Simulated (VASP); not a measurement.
**BeSi2 with PBE: from relaxation to properties**

Wanted: the relaxed cell of BeSi2 and its properties. The steps: rough relaxation of the start cell, relaxing cell and atoms (PBE), density, ELF and potential (PBE), bands along the symmetry lines (PBE) and total and projected DOS (PBE). The cell is invented: it takes the structure of COD entry 1522125, SrC2 (space group 139 there), with all of its atoms replaced by other elements, volume scaled by an estimate. It may not be a known or stable phase. Left out of this account: 1 further run (elastic: elastic constants of a metal on too coarse a mesh).

Program: VASP 6.6.1. Level of theory: PBE; plane waves and PAW (Si, Be); invented cell. Results are calculated unless marked as measured.

Report form: the programs' logs are mostly left out.

### 1. Set-up

Before any relaxation, the start is as follows. It takes space group I4/mmm (No. 139, tetragonal). Conventional cell: a = 3.803 Å, b = 3.803 Å, c = 6.253 Å, α = 90.00°, β = 90.00°, γ = 90.00°. Nearest to Si lie 1 Si at 1.10 Å and 1 Be at 2.58 Å. Nearest to Be lie 2 Si at 2.58 Å. It derives from SrC2. it takes the structure of COD entry 1522125, SrC2 (space group 139 there), with all of its atoms replaced by other elements, volume scaled by an estimate. Farther neighbours are not listed.

As a file:

```xyz
3
Lattice="-1.9013 1.9013 3.1266 1.9013 -1.9013 3.1266 1.9013 1.9013 -3.1266" Properties=species:S:1:pos:R:3 pbc="T T T"
Si    0.0000    0.0000    2.5763
Si    0.0000    0.0000    3.6769
Be    0.0000    0.0000    0.0000
```

### 2. Rough relaxation of the start cell

The start is only an estimate, so a cheap relaxation brings it near a minimum before any careful run. PBE, the usual starting point, adds the gradient of the density.

File INCAR:

```
SYSTEM = BeSi2
PREC = Normal
ENCUT = 400
EDIFF = 1E-05
NELM = 60
ISMEAR = 0
SIGMA = 0.05
LREAL = .FALSE.
ALGO = Fast
GGA = PE
NBANDS = 11
LORBIT = 11
LWAVE = .FALSE.
LCHARG = .FALSE.
IBRION = 2
NSW = 40
ISIF = 3
EDIFFG = -0.04
```

File POSCAR:

```
BeSi2
1.0
   -1.9012530000      1.9012530000      3.1266260000
    1.9012530000     -1.9012530000      3.1266260000
    1.9012530000      1.9012530000     -3.1266260000
Si Be
2 1
Direct
    0.4120000000      0.4120000000      0.0000000000
    0.5880000000      0.5880000000      0.0000000000
    0.0000000000      0.0000000000      0.0000000000
```

File KPOINTS:

```
Automatic mesh
0
Gamma
6 6 6
0 0 0
```

The projector-augmented-wave data sets are Si and Be (PBE family, release 64).

The run is started by

```
$ mpirun -np 1 vasp_std
```

Wall time 38 s (1 MPI rank of AMD EPYC 9R45, shared host); peak memory 0.1 GiB.

The k-mesh is coarse for a metal. This relaxation is a rough one on cheap settings, only to bring the start near its minimum. After so large a change of volume the plane waves of the start cell no longer fit, so the final stress carries a basis-set error. The run keeps the 16 symmetry operations of its start, so it cannot find a distortion of lower symmetry.

Relaxation path:

```
step  energy less that of the first step (eV)  largest force (eV/Å)  pressure (GPa)  volume (Å³)
   1                                   0.0000              137.4440          170.01        45.21
   2                                 -22.3141                0.0769            2.30       145.80
   3                                 -35.1404                0.3772           -8.35       145.70
   4                                 -35.3825                0.6262           -8.69       143.76
   5                                 316.8907             1296.5750          281.16        95.45
   6                                 -42.0460                3.4324            2.03        51.32
   7                                 -42.2206                3.0571            0.42        51.52
   8                                 -42.7520                1.2398           -6.82        52.96
   9                                 194.5893              756.3203          274.17        74.38
  10                                 -42.8005                1.1225          -12.67        53.11
  11                                 -43.5313                1.0776           -8.51        44.80
  12                                 -43.8378                0.7370           -0.92        39.01
  13                                 -43.8566                0.5989            5.57        36.57
  14                                 -43.8614                0.7054            3.19        37.37
  15                                 -43.9587                0.2014            3.22        36.85
  16                                 -43.9671                0.0625            2.93        36.97
  17                                 -43.9750                0.0898           -0.61        38.13
  18                                 -43.9755                0.0576            0.09        37.88
  19                                 -43.9758                0.0216            0.05        37.93
```

```
     cell as run  before   after   change
           a (Å)   4.124   4.239   +2.8 %
           b (Å)   4.124   4.239   +2.8 %
           c (Å)   4.124   4.239   +2.8 %
           α (°)  125.09  134.67   +7.7 %
           β (°)  125.09  134.67   +7.7 %
           γ (°)   81.39   66.05  -18.8 %
volume (Å³/atom)   15.07   12.64  -16.1 %
```

The atoms that moved most (Å, as changes of fractional coordinates times the final cell):

```
atom     dx     dy      dz  length
 Si1  0.000  0.000   1.868   1.868
 Si2  0.000  0.000  -1.868   1.868
```

Final coordinates:

```
Si Be
1.0
    -1.63347    1.63347    3.55377
     1.63347   -1.63347    3.55377
     1.63347    1.63347   -3.55377
Si Be
2 1
Direct
  0.67476 0.67476 0.00000
  0.32524 0.32524 0.00000
  0.00000 0.00000 0.00000
```

This step gave:

```yaml
electrons: 10
bands: 11
irreducible_k_points: 30
symmetry_operations: 16
free_energy_toten: -13.27 eV
energy_at_zero_smearing: -13.27 eV
fermi_energy: 9.282 eV
pressure: 0.04516 GPa
metallic: yes
scf_cycles_over_all_ionic_steps: 217
```

It ends with a largest force of 0.022 eV/Å and a pressure of 0.05 GPa.

### 3. Relaxing cell and atoms (PBE)

Properties are meant for the cell that this level of theory prefers, so cell and atoms are relaxed first (ISIF = 3) until forces and stress are small; EDIFFG sets the threshold.

File INCAR:

```
SYSTEM = BeSi2
PREC = Accurate
ENCUT = 400
EDIFF = 1E-06
NELM = 100
ISMEAR = 0
SIGMA = 0.05
LREAL = .FALSE.
ALGO = Normal
GGA = PE
NBANDS = 11
LORBIT = 11
LWAVE = .FALSE.
LCHARG = .FALSE.
IBRION = 2
NSW = 60
ISIF = 3
EDIFFG = -0.01
```

File POSCAR:

```
BeSi2
1.0
   -1.6334683953      1.6334683953      3.5537678186
    1.6334683953     -1.6334683953      3.5537678186
    1.6334683953      1.6334683953     -3.5537678186
Si Be
2 1
Direct
    0.6747599658      0.6747599658      0.0000000000
    0.3252400342      0.3252400342      0.0000000000
    0.0000000000      0.0000000000      0.0000000000
```

File KPOINTS:

```
Automatic mesh
0
Gamma
11 11 11
0 0 0
```

The run is started by

```
$ mpirun -np 1 vasp_std
```

It took 63 s on 1 MPI rank; peak memory 0.14 GiB.

Step by step:

```
step  energy less that of the first step (eV)  largest force (eV/Å)  pressure (GPa)  volume (Å³)
   1                                   0.0000                0.3198            0.21        37.93
   2                                  -0.0105                0.1604           -0.50        38.02
   3                                  -0.0124                0.0936           -0.87        38.06
   4                                  -0.0118                0.0359           -1.46        38.15
   5                                  -0.0129                0.0406           -1.15        38.10
   6                                  -0.0147                0.0148            0.25        37.53
   7                                  -0.0148                0.0037           -0.03        37.64
   8                                  -0.0148                0.0027           -0.04        37.65
   9                                  -0.0148                0.0007           -0.03        37.65
```

```
conventional cell, symmetrised  before  after  change
                         a (Å)   3.267  3.235  -1.0 %
                         b (Å)   3.267  3.235  -1.0 %
                         c (Å)   7.108  7.193  +1.2 %
              volume (Å³/atom)   12.64  12.55  -0.7 %
```

The atoms that moved most (Å, as changes of fractional coordinates times the final cell):

```
atom     dx     dy      dz  length
 Si2  0.000  0.000   0.035   0.035
 Si1  0.000  0.000  -0.035   0.035
```

Final coordinates:

```
Si Be
1.0
    -1.61771    1.61771    3.59659
     1.61771   -1.61771    3.59659
     1.61771    1.61771   -3.59659
Si Be
2 1
Direct
  0.66987 0.66987 0.00000
  0.33013 0.33013 0.00000
  0.00000 0.00000 0.00000
```

This step gave:

```
irreducible k-points            : 126
Fermi energy                    : 9.251 eV
pressure                        : -0.02920 GPa
SCF cycles over all ionic steps : 45
```

It ends with a largest force of 0.001 eV/Å and a pressure of -0.03 GPa.

### 4. Density, ELF and potential (PBE)

A single point on the relaxed cell gives a clean self-consistent state, with density, ELF and potential written out.

Edit INCAR of step 3 so:

```diff
@@ -13,6 +13,5 @@
 LWAVE = .FALSE.
-LCHARG = .FALSE.
-IBRION = 2
-NSW = 60
-ISIF = 3
-EDIFFG = -0.01
+LCHARG = .TRUE.
+ISIF = 2
+LELF = .TRUE.
+LVHAR = .TRUE.
```

File POSCAR:

```
BeSi2
1.0
   -1.6177137873      1.6177137873      3.5965865026
    1.6177137873     -1.6177137873      3.5965865026
    1.6177137873      1.6177137873     -3.5965865026
Si Be
2 1
Direct
    0.6698730039      0.6698730039      0.0000000000
    0.3301269961      0.3301269961      0.0000000000
    0.0000000000      0.0000000000      0.0000000000
```

KPOINTS is that of step 3.

The run is started by

```
$ mpirun -np 1 vasp_std
```

Wall time 16 s (1 MPI rank); peak memory 0.14 GiB.

This step gave:

| Quantity | Value |
| --- | --- |
| SCF cycles | 11 |
| pressure | -0.03211 GPa |

Valence electrons inside each PAW sphere by angular momentum. Sphere charges, by row:

```
atom  s (e)  p (e)  d (e)  tot (e)
 Si1  0.786  0.808      0    1.594
 Si2  0.786  0.808      0    1.594
 Be3  0.387  0.545      0    0.932
```

Valence density in the ab plane of the cell as run, not the conventional one, at fractional z = 0.000, with atoms of Si and Be within 0.2 Å of it. It is the smooth field of the valence electrons, not physical close to the nuclei.

Ten even steps from '0' (-0.10 e/Å³) to '9' (0.44 e/Å³), each cell a mean:
```
34566789887665
55556789998776
65556788778976
66656788415887
76666789501798
88888899854798
88999999998899
89965899988888
78951389877777
78971159866666
67897569865556
66789999866555
46678898866554
34667788876653
```
Columns run along a (4.3 Å), rows up along b (4.3 Å). Atoms in or near the plane, at fractional coordinates: Si at (0.67, 0.67), Si at (0.33, 0.33), Be at (0.00, 0.00).

Electrostatic potential energy in the ab plane of the cell as run, not the conventional one, at fractional z = 0.000, with atoms of Si and Be within 0.2 Å of it. With pseudopotentials it is smooth inside the atoms' cores, unlike the true potential.

Ten even steps from '0' (-99 eV) to '9' (-1 eV), each cell a mean:
```
66899999999986
77899998789998
99999985336899
99999985102699
99999996200389
99999998521379
99877899865589
99632479998899
99620148999999
99730027999999
99973237999999
89997668999988
67999999999976
76899999999976
```
Columns run along a (4.3 Å; values clipped at the 3rd and 97th percentile), rows up along b (4.3 Å). Atoms in or near the plane, at fractional coordinates: Si at (0.67, 0.67), Si at (0.33, 0.33), Be at (0.00, 0.00).

ELF in the ab plane of the cell as run, not the conventional one, at fractional z = 0.000, with atoms of Si and Be within 0.2 Å of it. It is the smooth field of the valence electrons, not physical close to the nuclei.

Values, 14 rows by 14 columns, each cell a mean:
```
0.03 0.06 0.28 0.50 0.57 0.63 0.70 0.73 0.71 0.66 0.62 0.58 0.42 0.17
0.22 0.18 0.32 0.49 0.58 0.66 0.72 0.73 0.69 0.67 0.67 0.65 0.58 0.42
0.48 0.44 0.45 0.50 0.56 0.66 0.71 0.62 0.48 0.45 0.57 0.67 0.65 0.58
0.56 0.55 0.55 0.53 0.54 0.63 0.69 0.55 0.29 0.17 0.31 0.57 0.67 0.62
0.60 0.61 0.63 0.61 0.58 0.61 0.69 0.62 0.34 0.11 0.17 0.45 0.67 0.66
0.67 0.69 0.71 0.70 0.67 0.67 0.70 0.72 0.59 0.34 0.29 0.48 0.69 0.71
0.71 0.73 0.72 0.66 0.65 0.71 0.73 0.73 0.72 0.62 0.55 0.62 0.73 0.73
0.70 0.73 0.65 0.45 0.36 0.53 0.70 0.73 0.70 0.69 0.69 0.71 0.72 0.70
0.64 0.69 0.62 0.33 0.14 0.25 0.53 0.71 0.67 0.61 0.63 0.66 0.66 0.63
0.59 0.65 0.65 0.42 0.16 0.14 0.36 0.65 0.67 0.58 0.54 0.56 0.58 0.57
0.55 0.62 0.67 0.60 0.42 0.33 0.45 0.66 0.70 0.61 0.53 0.50 0.49 0.50
0.40 0.55 0.64 0.67 0.65 0.62 0.65 0.72 0.71 0.63 0.55 0.45 0.32 0.28
0.11 0.32 0.55 0.62 0.65 0.69 0.73 0.73 0.69 0.61 0.55 0.44 0.18 0.06
0.01 0.11 0.40 0.55 0.59 0.64 0.70 0.71 0.67 0.60 0.56 0.48 0.22 0.03
```
Columns run along a (4.3 Å), rows up along b (4.3 Å). Atoms in or near the plane, at fractional coordinates: Si at (0.67, 0.67), Si at (0.33, 0.33), Be at (0.00, 0.00).

In this run the pressure is -0.03 GPa, small enough to go on.

### 5. Bands along the symmetry lines (PBE)

Levels along the symmetry lines show where the bands peak and cross; KPOINTS_OPT computes them in the converged potential.

File INCAR:

```
SYSTEM = BeSi2
PREC = Accurate
ENCUT = 400
EDIFF = 1E-06
NELM = 100
ISMEAR = 0
SIGMA = 0.05
LREAL = .FALSE.
ALGO = Normal
GGA = PE
NBANDS = 18
LORBIT = 11
LWAVE = .FALSE.
LCHARG = .FALSE.
```

POSCAR is that of step 4.

KPOINTS is that of step 4.

File KPOINTS_OPT:

```
Line mode
16
Line-mode
Reciprocal
  0.00000000   0.00000000   0.00000000 GAMMA
  0.50000000  -0.50000000   0.00000000 X

  0.50000000  -0.50000000   0.00000000 X
  0.50000000  -0.50000000   0.10115617 Y

  0.50000000  -0.50000000   0.10115617 Y
  0.30057808  -0.30057808   0.30057808 S

  0.30057808  -0.30057808   0.30057808 S
  0.00000000   0.00000000   0.00000000 GAMMA

  0.00000000   0.00000000   0.00000000 GAMMA
  0.50000000   0.50000000  -0.50000000 Z

  0.50000000   0.50000000  -0.50000000 Z
  0.69942192   0.30057808  -0.30057808 S1

  0.69942192   0.30057808  -0.30057808 S1
  0.50000000   0.00000000   0.00000000 N

  0.50000000   0.00000000   0.00000000 N
  0.75000000  -0.25000000  -0.25000000 P

  0.75000000  -0.25000000  -0.25000000 P
  0.89884383   0.10115617  -0.50000000 Y1

  0.89884383   0.10115617  -0.50000000 Y1
  0.50000000   0.50000000  -0.50000000 Z

  0.50000000  -0.50000000   0.00000000 X
  0.75000000  -0.25000000  -0.25000000 P
```

The run is started by

```
$ mpirun -np 1 vasp_std
```

The job ended after 45 s (1 MPI rank; peak memory 0.18 GiB).

This step gave:

* bands: 18
* pressure: -0.03137 GPa

The electronic bands at the labelled points (eV, zero at the Fermi level; # counts the bands kept):

```
          point      #2     #3     #4     #5     #6     #7    #8    #9
              Γ   -3.47  -3.35   0.10   0.10   1.25   1.25  1.54  3.79
0.53 of the way   -4.44  -3.68  -3.50  -2.10  -1.30  -0.06  1.09  8.08
              X   -6.97  -5.86  -4.88  -3.71  -3.49   2.50  3.65  4.29
0.47 of the way   -6.91  -6.66  -4.57  -3.97  -2.49   2.56  3.71  4.34
              Y   -7.83  -6.70  -5.42  -2.41  -1.08   2.77  3.91  4.54
0.47 of the way   -8.99  -7.04  -3.53   0.81   1.39   2.08  3.63  6.78
              S   -9.58  -7.54   0.07   1.47   1.85   2.82  4.55  5.98
0.53 of the way   -5.21  -4.25  -2.20  -0.97   1.08   2.29  3.52  4.67
              Γ   -3.47  -3.35   0.10   0.10   1.25   1.25  1.54  3.79
0.47 of the way   -7.44  -1.26  -1.26  -0.06   2.70   2.91  3.72  3.72
              Z  -10.14  -1.98  -1.98   0.11   1.98   7.85  7.85  7.94
0.47 of the way   -9.77  -5.03  -1.53   1.25   5.09   5.14  5.32  7.75
             S1   -9.58  -7.54   0.07   1.47   1.85   2.82  4.55  5.98
0.47 of the way   -9.44  -6.71  -1.09   0.71   3.12   3.35  3.50  6.02
              N   -9.45  -5.35  -3.04   1.80   1.91   3.59  4.74  6.00
0.53 of the way   -8.53  -4.53  -3.10  -3.00  -1.76   2.11  3.25  6.28
              P   -6.31  -6.31  -6.21  -3.03  -0.70  -0.70  0.85  7.62
0.47 of the way   -6.81  -6.72  -4.63  -3.92  -1.69   1.36  1.54  6.06
             Y1   -7.83  -6.70  -5.42  -2.41  -1.08   2.77  3.91  4.54
0.53 of the way   -9.39  -4.69  -4.48   4.38   4.82   5.02  5.16  5.87
              Z  -10.14  -1.98  -1.98   0.11   1.98   7.85  7.85  7.94
      jump to X   -6.97  -5.86  -4.88  -3.71  -3.49   2.50  3.65  4.29
0.53 of the way   -6.78  -6.06  -5.60  -3.34  -2.38   1.30  1.45  6.02
              P   -6.31  -6.31  -6.21  -3.03  -0.70  -0.70  0.85  7.62
```

Of the projections kept (Si, Be), the largest for each band there; the rest of the weight can lie on other orbitals:

```
point       #2       #3       #4       #5       #6       #7       #8       #9
    Γ  Si 0.93  Si 0.57  Si 1.00  Si 1.00  Be 0.64  Be 0.64  Si 0.88        -
    X  Si 0.76  Si 0.85  Si 1.00  Si 0.59  Be 0.63  Si 0.64  Be 0.79  Si 1.00
    Y  Si 0.90  Si 0.76  Be 0.53  Si 0.91  Si 0.55  Si 0.64  Be 0.79  Si 1.00
    S  Si 0.88  Si 0.55  Si 0.75  Si 0.65  Si 0.66  Si 0.64  Si 1.00  Be 0.73
    Γ  Si 0.93  Si 0.57  Si 1.00  Si 1.00  Be 0.64  Be 0.64  Si 0.88        -
    Z  Si 0.70  Si 0.75  Si 0.75  Si 0.68        -  Be 0.79  Be 0.79  Si 0.54
```

There is no gap at this level.

Of the bands kept, 4 cross the Fermi level on this path.

### 6. Total and projected DOS (PBE)

Here the states are counted by energy and projected on the atoms. The mesh is finer than in the run before.

Edit INCAR of step 5 so:

```diff
@@ -5,3 +5,3 @@
 NELM = 100
-ISMEAR = 0
+ISMEAR = -5
 SIGMA = 0.05
@@ -14 +14,2 @@
 LCHARG = .FALSE.
+NEDOS = 2001
```

POSCAR is that of step 5.

File KPOINTS:

```
Automatic mesh
0
Gamma
17 17 17
0 0 0
```

The run is started by

```
$ mpirun -np 1 vasp_std
```

Elapsed: 79 s, on 1 MPI rank; peak memory 0.25 GiB.

With tetrahedra the forces and stress of a metal are not exact derivatives of the energy.

Numbers from this step:

* irreducible k-points: 405
* Fermi energy: 9.254 eV
* pressure: 0.05208 GPa
* DOS at the Fermi level: 1.038 states/eV/cell

The density of states has structure finer than the step of the table below, so its rows give means over 0.5 eV, whole bins alone (the curve runs from -12.0 to 1.99 eV). Peaks (eV: height): total -10.52: 0.602, -9.24: 0.860, -4.62: 1.07, -1.35: 1.19; Si p -4.62: 0.251, -1.35: 0.238, -0.43: 0.23; Si s -10.52: 0.195, -9.24: 0.233, -2.26: 0.131; Be p -4.62: 0.0715, -1.86: 0.0986.

States under -12.0 eV and over 2.0 eV are left out. The density of states by energy, zero at the Fermi level; means over each step; values in states/eV/cell:

```
energy (eV)  total    Si p    Si s    Be p
      -11.5  0.488  0.0227   0.159  0.0125
      -11.0  0.507  0.0271   0.163  0.0151
      -10.5  0.575  0.0331   0.186  0.0204
      -10.0  0.466  0.0321   0.144  0.0160
       -9.5  0.488  0.0419   0.137  0.0150
       -9.0  0.747  0.0731   0.201  0.0230
       -8.5  0.688  0.0711   0.188  0.0221
       -8.0  0.604  0.0677   0.162  0.0198
       -7.5  0.554  0.0753   0.124  0.0180
       -7.0  0.703   0.114   0.117  0.0233
       -6.5  0.838   0.155   0.105  0.0368
       -6.0  0.884   0.176  0.0975  0.0463
       -5.5  0.971   0.211  0.0842  0.0588
       -5.0   1.03   0.237  0.0734  0.0676
       -4.5  0.953   0.222  0.0634  0.0658
       -4.0  0.796   0.189  0.0509  0.0575
       -3.5  0.752   0.174  0.0502  0.0572
       -3.0  0.701   0.140  0.0648  0.0534
       -2.5   1.01   0.170   0.117  0.0720
       -2.0   1.13   0.209   0.113  0.0917
       -1.5   1.16   0.228  0.0988  0.0870
       -1.0   1.06   0.216  0.0806  0.0792
       -0.5   1.02   0.210  0.0745  0.0744
        0.0   1.05   0.213  0.0768  0.0791
        0.5   1.05   0.204  0.0812  0.0840
        1.0   1.07   0.201  0.0837  0.0960
        1.5   1.16   0.200  0.0922   0.114
```

The finer mesh and the other smearing move the Fermi level by +0.00 eV from the 11×11×11 run, a small shift, which tests the Fermi level alone. Of the states within 0.3 eV of the Fermi level, the largest shares in the PAW spheres are Si p 20 %, Be p 8 % and Si s 7 %. The rest lies in smaller channels or between the spheres.

### 7. Summary of results

```json
{
  "relaxed volume": "12.55 Å³/atom",
  "relaxed conventional cell a, b, c": "3.235, 3.235, 7.193 Å",
  "space group after relaxing, within 0.02 Å": "I4/mmm (No. 139)",
  "band gap": "none, a metal",
  "DOS at the Fermi level": "1.04 states/eV/cell"
}
```

With PBE, BeSi2 relaxes to 12.55 Å³/atom in space group I4/mmm (held by the symmetry of the run) and comes out as a metal. Bands along the symmetry lines (PBE): Of the bands kept, 4 cross the Fermi level on this path. No search among competing phases was made. All values are for a static lattice at zero temperature.

[Lines on the potential files, build, host, timing and source positions are cut from VASP's logs without a mark.]

[Logs are printed without paths, hosts, clocks, repeated set-up lines and the standing remarks that a program may print on its own settings, such as how far it seeks lower states.]

[Hosts, paths, dates, database ids (printed as entryN), source tags and the programs' standing remarks are cut or masked in the printed files.]

[A measured line is paired with the nearest computed mode of its activity, which favours agreement.]

[In band tables of VASP the shares of atoms and orbitals are scaled to a sum of 1 inside the atoms' spheres.]
